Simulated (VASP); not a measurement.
# TiRe (Pm-3m) in VASP: further runs

Runs on TiRe. Level: r2SCAN. Tasks: single point.

Program: VASP 6.6.1. These are calculated values, not measurements. Logs are shortened: lines on timing, memory, paths and dates and some standing lists are left out, and cuts for length are marked.

## 1. The cell of the first run

It takes space group Pm-3m (No. 221, cubic). The conventional cell has a = 3.118 Å, b = 3.118 Å, c = 3.118 Å, α = 90.00°, β = 90.00°, γ = 90.00°. Ti (site symmetry m-3m) has 8 Re at 2.70 Å and 6 Ti at 3.12 Å within 3.6 Å. Re (site symmetry m-3m) has 8 Ti at 2.70 Å and 6 Re at 3.12 Å within 3.6 Å.

## 2. Single point, r2SCAN

The input, POSCAR:

```
TiRe
1.0
    3.1180000000      0.0000000000      0.0000000000
    0.0000000000      3.1180000000      0.0000000000
    0.0000000000      0.0000000000      3.1180000000
Ti Re
1 1
Direct
    0.5000000000      0.5000000000      0.5000000000
    0.0000000000      0.0000000000      0.0000000000
```

The input, INCAR.step1:

```
PREC     = Accurate       # precision mode
ENCUT    = 660            # plane-wave cutoff, eV
ISMEAR   = -1             # smearing method
SIGMA    = 0.1            # smearing width, eV
LREAL    = False          # projectors in reciprocal space
LASPH    = True           # aspherical terms in the spheres
NELM     = 120            # most SCF steps
NBANDS   = 16             # bands
GGA      = PE             # functional
ALGO     = Normal         # electronic algorithm
EDIFF    = 1E-5           # SCF threshold, eV
LWAVE    = True           # write WAVECAR
LCHARG   = False          # write CHGCAR
GGA_COMPAT= False
```

The input, INCAR.step2:

```
PREC     = Accurate       # precision mode
ENCUT    = 660            # plane-wave cutoff, eV
EDIFF    = 1E-6           # SCF threshold, eV
ISMEAR   = -1             # smearing method
SIGMA    = 0.1            # smearing width, eV
LREAL    = False          # projectors in reciprocal space
LASPH    = True           # aspherical terms in the spheres
NELM     = 120            # most SCF steps
ALGO     = Normal         # electronic algorithm
ISIF     = 2              # what is computed and relaxed
LWAVE    = False          # write WAVECAR
LCHARG   = True           # write CHGCAR
METAGGA  = R2SCAN         # meta-GGA
LMIXTAU  = True         
LELF     = True           # ELF
LVHAR    = True         
NBANDS   = 16             # bands
ISTART   = 1            
GGA_COMPAT= False
```

The input, KPOINTS:

```
Automatic mesh
0
Gamma
  6 6 6
```

Potentials or basis: VASP PAW PBE potentials, release 64 (Ti_sv, Re).

The run is started by

```sh
$ cat potpaw_PBE.64/Ti_sv/POTCAR potpaw_PBE.64/Re/POTCAR > POTCAR
$ cp INCAR.step1 INCAR
$ mpirun -np 1 vasp_std > vasp.out
$ cp INCAR.step2 INCAR
$ mpirun -np 1 vasp_std > vasp.out
```

OUTCAR:

```text
PREC = Accurate
   ENCUT = 660
   EDIFF = 1E-6
   ISMEAR = -1
   LREAL = False
   LASPH = True
   NELM = 120
   ISIF = 2
   METAGGA = R2SCAN
   ISTART = 1

 ion  position               nearest neighbor table
   1  0.500  0.500  0.500-   2 2.70   2 2.70   2 2.70   2 2.70   2 2.70   2 2.70   2 2.70   2 2.70

   2  0.000  0.000  0.000-   1 2.70   1 2.70   1 2.70   1 2.70   1 2.70   1 2.70   1 2.70   1 2.70

  LATTYP: Found a simple cubic cell.
 ALAT       =     3.1180000000

  Lattice vectors:

 A1 = (   3.1180000000,   0.0000000000,   0.0000000000)
 A2 = (   0.0000000000,   3.1180000000,   0.0000000000)
 A3 = (   0.0000000000,   0.0000000000,   3.1180000000)

Analysis of symmetry for initial positions (statically):
=====================================================================
 Subroutine PRICEL returns:
 Original cell was already a primitive cell.

 Routine SETGRP: Setting up the symmetry group for a
 simple cubic supercell.

 Subroutine GETGRP returns: Found 48 space group operations
 (whereof 48 operations were pure point group operations)
 out of a pool of 48 trial point group operations.

The static configuration has the point symmetry O_h .

Analysis of symmetry for dynamics (positions and initial velocities):
=====================================================================
 Subroutine PRICEL returns:
 Original cell was already a primitive cell.

 Routine SETGRP: Setting up the symmetry group for a
 simple cubic supercell.

 Subroutine GETGRP returns: Found 48 space group operations
 (whereof 48 operations were pure point group operations)
 out of a pool of 48 trial point group operations.

The dynamic configuration has the point symmetry O_h .

 Subroutine INISYM returns: Found 48 space group operations
 (whereof 48 operations are pure point group operations),
 and found     1 'primitive' translations

----------------------------------------------------------------------------------------

                                     Primitive cell

  volume of cell :      30.3130

  direct lattice vectors                    reciprocal lattice vectors
     3.118000000  0.000000000  0.000000000     0.320718409  0.000000000  0.000000000
     0.000000000  3.118000000  0.000000000     0.000000000  0.320718409  0.000000000
     0.000000000  0.000000000  3.118000000     0.000000000  0.000000000  0.320718409

  length of vectors
     3.118000000  3.118000000  3.118000000     0.320718409  0.320718409  0.320718409

  position of ions in fractional coordinates (direct lattice)
     0.500000000  0.500000000  0.500000000
     0.000000000  0.000000000  0.000000000

  ion indices of the primitive-cell ions
   primitive index   ion index
                 1           1
                 2           2

----------------------------------------------------------------------------------------

 KPOINTS: Automatic mesh

Automatic generation of k-mesh.
 Grid dimensions read from file:
 generate k-points for:    6    6    6

 Generating k-lattice:

  Cartesian coordinates                     Fractional coordinates (reciprocal lattice)
     0.053453068  0.000000000  0.000000000     0.166666667  0.000000000  0.000000000
     0.000000000  0.053453068  0.000000000     0.000000000  0.166666667  0.000000000
     0.000000000  0.000000000  0.053453068     0.000000000  0.000000000  0.166666667

  Length of vectors
     0.053453068  0.053453068  0.053453068

  Shift w.r.t. Gamma in fractional coordinates (k-lattice)
     0.000000000  0.000000000  0.000000000

 Subroutine IBZKPT returns following result:
 ===========================================

 Found     20 irreducible k-points:

 Following reciprocal coordinates:
            Coordinates               Weight
  0.000000  0.000000  0.000000      1.000000
  0.166667  0.000000  0.000000      6.000000
  0.333333  0.000000  0.000000      6.000000
  0.500000  0.000000  0.000000      3.000000
  0.166667  0.166667  0.000000     12.000000
  0.333333  0.166667  0.000000     24.000000
[... 12 lines left out ...]
  0.500000  0.500000  0.333333      6.000000
  0.500000  0.500000  0.500000      1.000000
   k-points           NKPTS =     20   k-points in BZ     NKDIM =     20   number of bands    NBANDS=     16
   number of dos      NEDOS =    301   number of ions     NIONS =      2
   total plane-waves  NPLWV =  21952
   dimension x,y,z NGX =    28 NGY =   28 NGZ =   28
   dimension x,y,z NGXF=    56 NGYF=   56 NGZF=   56
   ions per type =               1   1
   NGX,Y,Z   is equivalent  to a cutoff of  14.93, 14.93, 14.93 a.u.
   NGXF,Y,Z  is equivalent  to a cutoff of  29.86, 29.86, 29.86 a.u.
 SYSTEM =  unknown system
   PREC   = accura    normal or accurate (medium, high low for compatibility)
   ISTART =      1    job   : 0-new  1-cont  2-samecut
   ICHARG =      0    charge: 1-file 2-atom 10-const
   ISPIN  =      1    spin polarized calculation?
   LNONCOLLINEAR =      F non collinear calculations
   LSORBIT =      F    spin-orbit coupling
   LASPH  =      T    aspherical Exc in radial PAW
   ENCUT  =  660.0 eV  48.51 Ry    6.96 a.u.   6.53  6.53  6.53*2*pi/ulx,y,z
   NELM   =    120;   NELMIN=  2; NELMDL=  0     # of ELM steps
   EDIFF  = 0.1E-05   stopping-criterion for ELM
   LREAL  =      F    real-space projection
   EDIFFG = 0.1E-04   stopping-criterion for IOM
   NSW    =      0    number of steps for IOM
   IBRION =     -1    ionic relax: 0-MD 1-quasi-New 2-CG
   NFREE  =      0    steps in history (QN), initial steepest desc. (CG)
   ISIF   =      2    stress and relaxation
   ISYM   =      2    0-nonsym 1-usesym 2-fastsym
   POTIM  = 0.5000    time-step for ionic-motion
   TEBEG  =    0.0;   TEEND  =   0.0 temperature during run
   PSTRESS=    0.0 pullay stress
   NELECT =      19.0000    total number of electrons
   NUPDOWN=      -1.0000    fix difference up-down
   EMIN   =  10.00;   EMAX   =-10.00  energy-range for DOS
   EFERMI =   0.00;   METHOD = LEGACY
   ISMEAR =    -1;   SIGMA  =   0.10  broadening in eV -4-tet -1-fermi 0-gaus
   EFERMI_NEDOS =   21; number of points for ismear=-14 and -15
   IALGO  =     38    algorithm
   IMIX   =      4    mixing-type and parameters
     AMIX     =   0.40;   BMIX     =  1.00
     AMIX_MAG =   1.60;   BMIX_MAG =  1.00
  volume/ion in A,a.u.               =      15.16       102.28
  Fermi-wavevector in a.u.,A,eV,Ry     =   1.401038  2.647578 26.706978  1.962908
  Thomas-Fermi vector in A             =   2.523939
   LORBIT       =      0    0 simple, 1 ext, 2 COOP (PROOUT), +10 PAW based schemes
   METAGGA = R2SCAN    functional components
   LHFCALC =     F    Hartree Fock is set to
   AEXX    =    0.0000 exact exchange contribution
   IVDW    =     0    specifies the selected vdW correction
   LEPSILON=     F    determine dielectric tensor
   LRPA    =     F    only Hartree local field effects (RPA)
 non-spin polarized calculation
  energy-cutoff  :      660.00
  volume of cell :       30.31
 maximum number of plane-waves:      1189
 NGX is ok and might be reduce to    28
   NGX = 13   NGY = 13   NGZ = 13

 number of electron      18.9999999 magnetization

 Free energy of the ion-electron system (eV)
  ---------------------------------------------------
  ext. energy  EPLUGINS =         0.00000000
  ---------------------------------------------------
  free energy    TOTEN  =       -66.35471978 eV

  energy without entropy =      -66.30762985  energy(sigma->0) =      -66.33117481

 E-fermi :   8.0660     XC(G=0): -13.9851

 val. band max:        8.0412043992   @ k =   0.0000   0.0000   0.0000
 cond. band min:       8.1103724370   @ k =   0.5000   0.0000   0.0000
 fundamental gap:      0.0691680378
 Fermi energy:         8.0659800062

 k-point     1 :       0.0000    0.0000    0.0000
  band No.  band energies     occupation
      1     -50.3964      2.00000
      2     -25.5233      2.00000
      3     -25.5233      2.00000
      4     -25.5233      2.00000
      5       0.0036      2.00000
      6       3.7759      2.00000
[... 8 lines left out ...]
     15      12.9778      0.00000
     16      17.9529      0.00000

 k-point     2 :       0.1667    0.0000    0.0000
  band No.  band energies     occupation
      1     -50.3904      2.00000
      2     -25.5820      2.00000
      3     -25.5222      2.00000
      4     -25.5222      2.00000
      5       0.6107      2.00000
      6       4.0899      2.00000
[... 8 lines left out ...]
     15      12.5943      0.00000
     16      16.2000      0.00000

 k-point     3 :       0.3333    0.0000    0.0000
  band No.  band energies     occupation
      1     -50.3783      2.00000
      2     -25.6977      2.00000
      3     -25.5201      2.00000
      4     -25.5201      2.00000
      5       2.1205      2.00000
      6       4.9418      2.00000
[... 8 lines left out ...]
     15      11.9034      0.00000
     16      13.5849      0.00000

 k-point     4 :       0.5000    0.0000    0.0000
  band No.  band energies     occupation
      1     -50.3722      2.00000
      2     -25.7549      2.00000
      3     -25.5190      2.00000
      4     -25.5190      2.00000
      5       3.2201      2.00000
      6       5.3010      2.00000
[... 8 lines left out ...]
     15      11.8854      0.00000
     16      12.7129      0.00000
[... 248 lines left out ...]
 k-point    18 :       0.5000    0.3333    0.3333
  band No.  band energies     occupation
      1     -50.3476      2.00000
      2     -25.7065      2.00000
      3     -25.6593      2.00000
      4     -25.6485      2.00000
      5       4.8236      2.00000
      6       5.5047      2.00000
[... 8 lines left out ...]
     15      15.9118      0.00000
     16      16.2829      0.00000

 k-point    19 :       0.5000    0.5000    0.3333
  band No.  band energies     occupation
      1     -50.3430      2.00000
      2     -25.7043      2.00000
      3     -25.7043      2.00000
      4     -25.6536      2.00000
      5       4.8404      2.00000
      6       5.4825      2.00000
[... 8 lines left out ...]
     15      16.6693      0.00000
     16      17.1758      0.00000

 k-point    20 :       0.5000    0.5000    0.5000
  band No.  band energies     occupation
      1     -50.3381      2.00000
      2     -25.7058      2.00000
      3     -25.7058      2.00000
      4     -25.7058      2.00000
      5       5.3292      2.00000
      6       5.3292      2.00000
[... 8 lines left out ...]
     15      16.4007      0.00000
     16      18.7673      0.00000

------------------------ aborting loop because EDIFF is reached ----------------------------------------

  FORCE on cell =-STRESS in cart. coord.  units (eV):
  Direction    XX          YY          ZZ          XY          YZ          ZX
  --------------------------------------------------------------------------------------
  -------------------------------------------------------------------------------------
  Total       -0.5284186     -0.5284186     -0.5284186      0.0000000      0.0000000      0.0000000
  in kB      -27.9293202    -27.9293202    -27.9293202      0.0000000      0.0000000      0.0000000
  external PRESSURE =     -27.9293202 kB  Pullay stress =       0.0000000 kB

 VOLUME and BASIS-vectors are now :
 -----------------------------------------------------------------------------
  energy-cutoff  :      660.00
  volume of cell :       30.31
      direct lattice vectors                 reciprocal lattice vectors
     3.118000000  0.000000000  0.000000000     0.320718409  0.000000000  0.000000000
     0.000000000  3.118000000  0.000000000     0.000000000  0.320718409  0.000000000
     0.000000000  0.000000000  3.118000000     0.000000000  0.000000000  0.320718409

 POSITION                                       TOTAL-FORCE (eV/Angst)
 -----------------------------------------------------------------------------------
      1.55900      1.55900      1.55900         0.000000      0.000000      0.000000
      0.00000      0.00000      0.00000         0.000000      0.000000      0.000000
 -----------------------------------------------------------------------------------
    total drift:                                0.000000      0.000000      0.000000

  FREE ENERGIE OF THE ION-ELECTRON SYSTEM (eV)
  ---------------------------------------------------
  free  energy   TOTEN  =       -66.3547197778 eV

  energy  without entropy=      -66.3076298495  energy(sigma->0) =      -66.33117481
```

Wall time 41 s (1 thread of Intel Xeon Platinum 8488C (Sapphire Rapids), shared host); peak memory 0.17 GiB.

What came out:

* Free energy: -66.3547 eV
* Pressure: -2.8 GPa
* Band gap on the k mesh: zero (an odd number of electrons rules out a gap without spin polarisation)

Levels at points of the mesh, in eV from the Fermi level:
| k point | band 7 | band 8 | band 9 | band 10 | band 11 | band 12 |
| --- | --- | --- | --- | --- | --- | --- |
| (0.00, 0.00, 0.00) | -4.29 | -0.02 | -0.02 | -0.02 | 3.19 | 3.19 |
| (0.50, 0.00, 0.00) | -2.40 | -0.31 | -0.31 | 0.04 | 1.52 | 1.54 |
| (0.50, 0.50, 0.00) | -2.07 | -2.07 | 1.52 | 1.52 | 2.68 | 3.22 |
| (0.50, 0.50, 0.50) | -2.74 | -0.73 | -0.73 | -0.73 | 3.36 | 3.36 |

Caveat: the PAW data sets were made with another functional, which shifts forces and pressure a little; spin-orbit coupling is left out, which moves the levels of the heavy elements.

## 3. Single point, r2SCAN

POSCAR is that of step 2.

The input, INCAR.step1:

```
PREC = Accurate
ENCUT = 660
ISMEAR = -1
SIGMA = 0.1
LREAL = False
LASPH = True
NELM = 120
NBANDS = 16
GGA = PE
ALGO = Normal
EDIFF = 1E-5
LWAVE = True
LCHARG = False
GGA_COMPAT = False
```

The input, INCAR.step2:

```
PREC = Accurate
ENCUT = 660
EDIFF = 1E-6
ISMEAR = -1
SIGMA = 0.1
LREAL = False
LASPH = True
NELM = 120
ALGO = Normal
ISIF = 2
LWAVE = False
LCHARG = True
METAGGA = R2SCAN
LMIXTAU = True
LELF = True
LVHAR = True
NBANDS = 16
ISTART = 1
GGA_COMPAT = False
```

The input, KPOINTS:

```
Automatic mesh
0
Gamma
  7 7 7
```

Potentials or basis: VASP PAW PBE potentials, release 64 (Ti_sv, Re).

The run is started by

```sh
$ cat potpaw_PBE.64/Ti_sv/POTCAR potpaw_PBE.64/Re/POTCAR > POTCAR
$ cp INCAR.step1 INCAR
$ mpirun -np 1 vasp_std > vasp.out
$ cp INCAR.step2 INCAR
$ mpirun -np 1 vasp_std > vasp.out
```

Wall time 42 s (1 thread of Intel Xeon Platinum 8488C (Sapphire Rapids), shared host); peak memory 0.17 GiB.

It converged, with:

```
Free energy            : -66.3138 eV
Pressure               : -2.5 GPa
Band gap on the k mesh : zero (an odd number of electrons rules out a gap without spin polarisation)
```

Levels at points of the mesh, in eV from the Fermi level:
| k point | band 7 | band 8 | band 9 | band 10 | band 11 | band 12 |
| --- | --- | --- | --- | --- | --- | --- |
| (0.00, 0.00, 0.00) | -4.24 | 0.02 | 0.02 | 0.02 | 3.26 | 3.26 |

Caveat: the PAW data sets were made with another functional, which shifts forces and pressure a little; spin-orbit coupling is left out, which moves the levels of the heavy elements.

[end of part 1 of 2]

The gap in the log of VASP goes by the Fermi energy; the results here count the filled bands.